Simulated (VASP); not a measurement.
# Al16GeN14 (a cell with a defect) in VASP: a series of runs, part 2 of 4

VASP 6.6.1.

### 3 Single point, PBE

INCAR reads:

```
SYSTEM = Al16GeN14
ALGO     = Normal         ! electronic algorithm
EDIFF    = 1E-6           ! SCF threshold, eV
ENCUT    = 520            ! plane-wave cutoff, eV
GGA      = PE             ! functional
GGA_COMPAT= .FALSE.      
ISIF     = 2              ! what is computed and relaxed
ISMEAR   = -1             ! smearing method
LASPH    = .TRUE.         ! aspherical terms in the spheres
LCHARG   = .FALSE.        ! write CHGCAR
LREAL    = Auto         
LWAVE    = .FALSE.        ! write WAVECAR
NBANDS   = 87             ! bands
NELM     = 120            ! most SCF steps
PREC     = Accurate       ! precision mode
SIGMA    = 0.01           ! smearing width, eV
```

KPOINTS reads:

```
Automatic mesh
0
Gamma
  1 1 1
  0.25 0.25 0.25
```

POSCAR reads:

```
Al16GeN14
1.0
    6.2595139086      0.0000000608      0.0000000000
   -3.1297570086      5.4208980308      0.0000000000
    0.0000000000      0.0000000000     10.0348065900
Al N Ge
16 14 1
Direct
    0.3059648554      0.1452187149      0.2536655098
    0.1812250839      0.3361411178      0.5004368315
    0.3367064806      0.1726297575      0.7544831559
    0.1566218433      0.3323158847      1.0061645272
    0.3070894431      0.6627119943      0.2604956077
    0.2395122861      0.8701622948      0.5161784777
    0.3370752358      0.6630726017      0.7535555671
    0.1733077235      0.8418840623      1.0094135211
    0.8097248953      0.1604452792      0.2565599590
    0.6844040786      0.3377698748      0.5092265111
    0.8431392723      0.1700089369      0.7512504170
    0.6463252706      0.3104763301      0.9944354356
    0.7808462318      0.6436386938      0.1856533757
    0.6868458959      0.8408296181      0.5093620399
    0.8452702081      0.6707085438      0.7558740761
    0.6480997534      0.8406787257      0.9936932412
    0.3647793718      0.1876722561      0.4408714545
    0.1453275445      0.3263104756      0.1950666164
    0.3169481367      0.1665558722      0.9400761440
    0.1741622511      0.3341586551      0.6907818330
    0.3638618510      0.6746680621      0.4484575624
    0.3175623353      0.6616945282      0.9397830377
    0.1831273766      0.8401710712      0.7012359351
    0.8410061880      0.1684044182      0.4478108985
    0.6248571872      0.2981536436      0.1789966920
    0.8305860513      0.1691637766      0.9376520686
    0.6742271568      0.3351368938      0.7008652336
    0.6274098008      0.8342878645      0.1785608656
    0.8223456088      0.6632930267      0.9583169739
    0.6759807892      0.8323484450      0.7007909126
    0.9043595581      0.6983568336      0.3951592569
```

Potentials or basis: VASP PAW PBE potentials, release 64 (Al, N, Ge_d).

Run with:

```bash
$ cat potpaw_PBE.64/Al/POTCAR potpaw_PBE.64/N/POTCAR potpaw_PBE.64/Ge_d/POTCAR > POTCAR
$ mpirun -np 1 vasp_std > vasp.out
```

OUTCAR:

```text
SYSTEM = Al16GeN14
   EDIFF = 1E-6
   ENCUT = 520
   GGA = PE
   ISIF = 2
   ISMEAR = -1
   LASPH = .TRUE.
   LREAL = Auto
   NELM = 120
   PREC = Accurate

 ion  position               nearest neighbor table
   1  0.306  0.145  0.254-  25 1.88  17 1.91  18 1.94   8 2.95   2 3.02  31 3.02   5 3.02   6 3.06
                             4 3.08   9 3.11  13 3.12   9 3.16  12 3.19   5 3.24  10 3.28  13 3.29
   2  0.181  0.336  0.500-  17 1.90  21 1.91  20 1.91  24 1.92   5 3.00   1 3.02   3 3.08   7 3.10
                            14 3.10  11 3.11  10 3.12   6 3.12  10 3.15  14 3.16   9 3.17   6 3.18
   3  0.337  0.173  0.754-  19 1.87  20 1.87  23 1.88  27 1.91   6 2.92  12 2.94   7 3.07   2 3.08
                            11 3.08  10 3.10  15 3.11   8 3.12   4 3.13  15 3.15  11 3.18   7 3.19
   4  0.157  0.332  0.006-  19 1.89  26 1.90  18 1.90  22 1.91  11 3.07   1 3.08   7 3.11   5 3.12
                             8 3.12   3 3.13  12 3.13  16 3.13  16 3.13  12 3.14   9 3.14   8 3.14
   5  0.307  0.663  0.260-  21 1.91  28 1.92  18 1.94  31 2.97   2 3.00   6 3.00   1 3.02   8 3.04
                            13 3.12   4 3.12   9 3.13   9 3.13   1 3.24  14 3.24  16 3.25  13 3.32
   6  0.240  0.870  0.516-  21 1.88  23 1.88  17 1.89  31 2.19  10 2.86  14 2.90   7 2.92   3 2.92
                             5 3.00   1 3.06   2 3.12   2 3.18  15 3.22
   7  0.337  0.663  0.754-  23 1.87  22 1.87  20 1.89  30 1.91   6 2.92  16 2.94   3 3.07  11 3.09
                             2 3.10  14 3.10  15 3.10   4 3.11  15 3.16   8 3.17  11 3.17   3 3.19
   8  0.173  0.842  0.009-  22 1.90  19 1.90  29 1.97  13 2.77  12 2.95   1 2.95  16 2.98   5 3.04
                            15 3.10   4 3.12   3 3.12   4 3.14   7 3.17  16 3.29  12 3.32
   9  0.810  0.160  0.257-  25 1.92  18 1.92  24 1.93  28 1.94  10 3.02  14 3.08   1 3.11   5 3.13
                             5 3.13  12 3.13   4 3.14   1 3.16  16 3.16   2 3.17  13 3.20  13 3.23
  10  0.684  0.338  0.509-  17 1.86  24 1.87  27 1.92  31 2.28   6 2.86  11 3.01   9 3.02  15 3.06
                             3 3.10   2 3.12  14 3.12  14 3.14   2 3.15   1 3.28
  11  0.843  0.170  0.751-  26 1.87  27 1.88  20 1.89  30 1.90  10 3.01  14 3.01  16 3.02  12 3.05
                             4 3.07   3 3.08   7 3.09   2 3.11  15 3.13  15 3.13   7 3.17   3 3.18
  12  0.646  0.310  0.994-  25 1.86  26 1.86  19 1.87  29 1.95  13 2.64   3 2.94  16 2.95   8 2.95
                            11 3.05  15 3.09   4 3.13   9 3.13   4 3.14   1 3.19  16 3.31   8 3.32
  13  0.781  0.644  0.186-  28 1.87  25 1.88  31 2.21  29 2.29  16 2.64  12 2.64   8 2.77   5 3.12
                             1 3.12   9 3.20   9 3.23   1 3.29   5 3.32
  14  0.687  0.841  0.509-  21 1.85  24 1.88  30 1.92  31 2.28   6 2.90  11 3.01  15 3.05   9 3.08
                             7 3.10   2 3.10  10 3.12  10 3.14   2 3.16   5 3.24
  15  0.845  0.671  0.756-  30 1.88  27 1.90  23 1.91  29 2.04  14 3.05  10 3.06  12 3.09   7 3.10
                             8 3.10  16 3.11   3 3.11  11 3.13  11 3.13   3 3.15   7 3.16   6 3.22
  16  0.648  0.841  0.994-  28 1.86  26 1.87  22 1.87  29 1.94  13 2.64   7 2.94  12 2.95   8 2.98
                            11 3.02  15 3.11   4 3.13   4 3.13   9 3.16   5 3.25   8 3.29  12 3.31
  17  0.365  0.188  0.441-  10 1.86   6 1.89   2 1.90   1 1.91
  18  0.145  0.326  0.195-   4 1.90   9 1.92   5 1.94   1 1.94
  19  0.317  0.167  0.940-   3 1.87  12 1.87   4 1.89   8 1.90
  20  0.174  0.334  0.691-   3 1.87   7 1.89  11 1.89   2 1.91
  21  0.364  0.675  0.448-  14 1.85   6 1.88   2 1.91   5 1.91
  22  0.318  0.662  0.940-   7 1.87  16 1.87   8 1.90   4 1.91
  23  0.183  0.840  0.701-   7 1.87   3 1.88   6 1.88  15 1.91
  24  0.841  0.168  0.448-  10 1.87  14 1.88   2 1.92   9 1.93
  25  0.625  0.298  0.179-  12 1.86  13 1.88   1 1.88   9 1.92
  26  0.831  0.169  0.938-  12 1.86  16 1.87  11 1.87   4 1.90
  27  0.674  0.335  0.701-  11 1.88  15 1.90   3 1.91  10 1.92
  28  0.627  0.834  0.179-  16 1.86  13 1.87   5 1.92   9 1.94
  29  0.822  0.663  0.958-  16 1.94  12 1.95   8 1.97  15 2.04  13 2.29
  30  0.676  0.832  0.701-  15 1.88  11 1.90   7 1.91  14 1.92
  31  0.904  0.698  0.395-   6 2.19  13 2.21  14 2.28  10 2.28   5 2.97   1 3.02

  LATTYP: Found a hexagonal cell.
 ALAT       =     6.2595139086
 C/A-ratio  =     1.6031287312

  Lattice vectors:

 A1 = (   6.2595139086,   0.0000000608,   0.0000000000)
 A2 = (  -3.1297570086,   5.4208980308,   0.0000000000)
 A3 = (   0.0000000000,   0.0000000000,  10.0348065900)

[... 163 lines left out ...]
   ENCUT  =  520.0 eV  38.22 Ry    6.18 a.u.  11.64 11.64 18.66*2*pi/ulx,y,z
   NELM   =    120;   NELMIN=  2; NELMDL= -5     # of ELM steps
   EDIFF  = 0.1E-05   stopping-criterion for ELM
   LREAL  =      T    real-space projection
   EDIFFG = 0.1E-04   stopping-criterion for IOM
   NSW    =      0    number of steps for IOM
   IBRION =     -1    ionic relax: 0-MD 1-quasi-New 2-CG
   NFREE  =      0    steps in history (QN), initial steepest desc. (CG)
   ISIF   =      2    stress and relaxation
   ISYM   =      2    0-nonsym 1-usesym 2-fastsym
   POTIM  = 0.5000    time-step for ionic-motion
   TEBEG  =    0.0;   TEEND  =   0.0 temperature during run
   PSTRESS=    0.0 pullay stress
   NELECT =     132.0000    total number of electrons
   NUPDOWN=      -1.0000    fix difference up-down
   EMIN   =  10.00;   EMAX   =-10.00  energy-range for DOS
   EFERMI =   0.00;   METHOD = LEGACY
   ISMEAR =    -1;   SIGMA  =   0.01  broadening in eV -4-tet -1-fermi 0-gaus
   EFERMI_NEDOS =   21; number of points for ismear=-14 and -15
   IALGO  =     38    algorithm
   IMIX   =      4    mixing-type and parameters
     AMIX     =   0.40;   BMIX     =  1.00
     AMIX_MAG =   1.60;   BMIX_MAG =  1.00
  volume/ion in A,a.u.               =      10.98        74.12
  Fermi-wavevector in a.u.,A,eV,Ry     =   1.193693  2.255752 19.386971  1.424902
  Thomas-Fermi vector in A             =   2.329701
   LORBIT       =      0    0 simple, 1 ext, 2 COOP (PROOUT), +10 PAW based schemes
   GGA     = PE    functional components
   LHFCALC =     F    Hartree Fock is set to
   AEXX    =    0.0000 exact exchange contribution
   IVDW    =     0    specifies the selected vdW correction
   LEPSILON=     F    determine dielectric tensor
   LRPA    =     F    only Hartree local field effects (RPA)
 non-spin polarized calculation
  energy-cutoff  :      520.00
  volume of cell :      340.50
 maximum number of plane-waves:      9148
 NGX is ok and might be reduce to    48
   NGX = 23   NGY = 23   NGZ = 37

 number of electron     131.9999994 magnetization

 Free energy of the ion-electron system (eV)
  ---------------------------------------------------
  ext. energy  EPLUGINS =         0.00000000
  ---------------------------------------------------
  free energy    TOTEN  =      -215.83243108 eV

  energy without entropy =     -215.83243108  energy(sigma->0) =     -215.83243108

 E-fermi :   8.3226     XC(G=0): -10.9110

 val. band max:        8.0357098323   @ k =   0.5000   0.2500   0.2500
 cond. band min:       9.4371057126   @ k =   0.5000  -0.2500   0.2500
 fundamental gap:      1.4013958804
 Fermi energy:         8.3225606287

 k-point     1 :       0.2500    0.2500    0.2500
  band No.  band energies     occupation
      1     -14.3647      2.00000
      2     -14.3299      2.00000
      3     -14.3256      2.00000
      4     -14.2789      2.00000
      5     -14.2774      2.00000
      6      -8.6153      2.00000
[... 475 lines left out ...]
     77      12.7412      0.00000
     78      12.9460      0.00000
 [bands above 78 left out]

------------------------ aborting loop because EDIFF is reached ----------------------------------------

  FORCE on cell =-STRESS in cart. coord.  units (eV):
  Direction    XX          YY          ZZ          XY          YZ          ZX
  --------------------------------------------------------------------------------------
  -------------------------------------------------------------------------------------
  Total       17.4020917     14.4011961     19.1300485      1.0754528      3.4236439      8.6411748
  in kB       81.8825161     67.7623238     90.0131162      5.0603560     16.1093607     40.6595452
  external PRESSURE =      79.8859853 kB  Pullay stress =       0.0000000 kB

 VOLUME and BASIS-vectors are now :
 -----------------------------------------------------------------------------
  energy-cutoff  :      520.00
  volume of cell :      340.50
      direct lattice vectors                 reciprocal lattice vectors
     6.259513909  0.000000061  0.000000000     0.159756813  0.092235641  0.000000000
    -3.129757009  5.420898031  0.000000000    -0.000000002  0.184471279  0.000000000
     0.000000000  0.000000000 10.034806590     0.000000000  0.000000000  0.099653141

 POSITION                                       TOTAL-FORCE (eV/Angst)
 -----------------------------------------------------------------------------------
      1.46069      0.78722      2.54548        -0.253212      0.012794      0.091264
      0.08234      1.82219      5.02179        -0.248664      0.066639     -0.025731
      1.56733      0.93581      7.57109         0.127200     -0.066014      0.023800
     -0.05969      1.80145      0.06186        -0.159743      0.118214      0.047023
     -0.15190      3.59249      2.61402         0.118113     -0.080166     -0.108647
     -1.22417      4.71706      5.17975        -0.081935      0.016436      0.091113
[... 23 lines left out ...]
      1.62626      4.51208      7.03230        -0.232652      0.156924      0.058175
      3.47516      3.78572      3.96535        -0.043488     -0.127596      0.128278
 -----------------------------------------------------------------------------------
    total drift:                               -0.003213      0.005096      0.008285

  FREE ENERGIE OF THE ION-ELECTRON SYSTEM (eV)
  ---------------------------------------------------
  free  energy   TOTEN  =      -215.8324310787 eV

  energy  without entropy=     -215.8324310787  energy(sigma->0) =     -215.83243108
```

Run time: 3.2 min. Hardware: 1 thread of AMD EPYC 9R45 (Zen 5), shared host; peak memory 0.45 GiB.

What came out:

* Free energy: -215.8324 eV
* Pressure: 8.0 GPa
* Largest force: 0.379 eV/Å
* Band gap on the k mesh: 1.40 eV

Forces on the atoms (eV/Å):
```
Al  -0.253  0.013  0.091
Al  -0.249  0.067 -0.026
Al   0.127 -0.066  0.024
Al  -0.160  0.118  0.047
Al   0.118 -0.080 -0.109
Al  -0.082  0.016  0.091
Al   0.118 -0.040  0.004
Al  -0.103 -0.148 -0.039
Al   0.255 -0.078  0.097
Al  -0.051  0.090 -0.017
Al   0.100 -0.094 -0.008
Al  -0.042  0.144 -0.071
Al   0.058  0.071  0.025
Al  -0.043  0.095  0.021
Al   0.121 -0.066  0.032
Al  -0.103  0.018 -0.029
N    0.122 -0.069  0.352
N    0.001  0.010  0.176
N    0.173 -0.062 -0.011
N   -0.145  0.101 -0.029
N    0.198 -0.072 -0.267
N    0.140 -0.149  0.049
N   -0.145  0.075 -0.036
N    0.224  0.025 -0.207
N    0.120  0.039 -0.274
N    0.162 -0.111  0.047
N   -0.192  0.103 -0.078
N   -0.301 -0.011  0.094
N    0.109  0.030 -0.137
N   -0.233  0.157  0.058
Ge  -0.043 -0.128  0.128
```

Stress tensor (GPa, compression positive):
```
8.19 0.51 4.07
0.51 6.78 1.61
4.07 1.61 9.00
```

Caveat: the k points lie up to 1.16 Å⁻¹ apart.

(Part 2 of 4 ends here.)
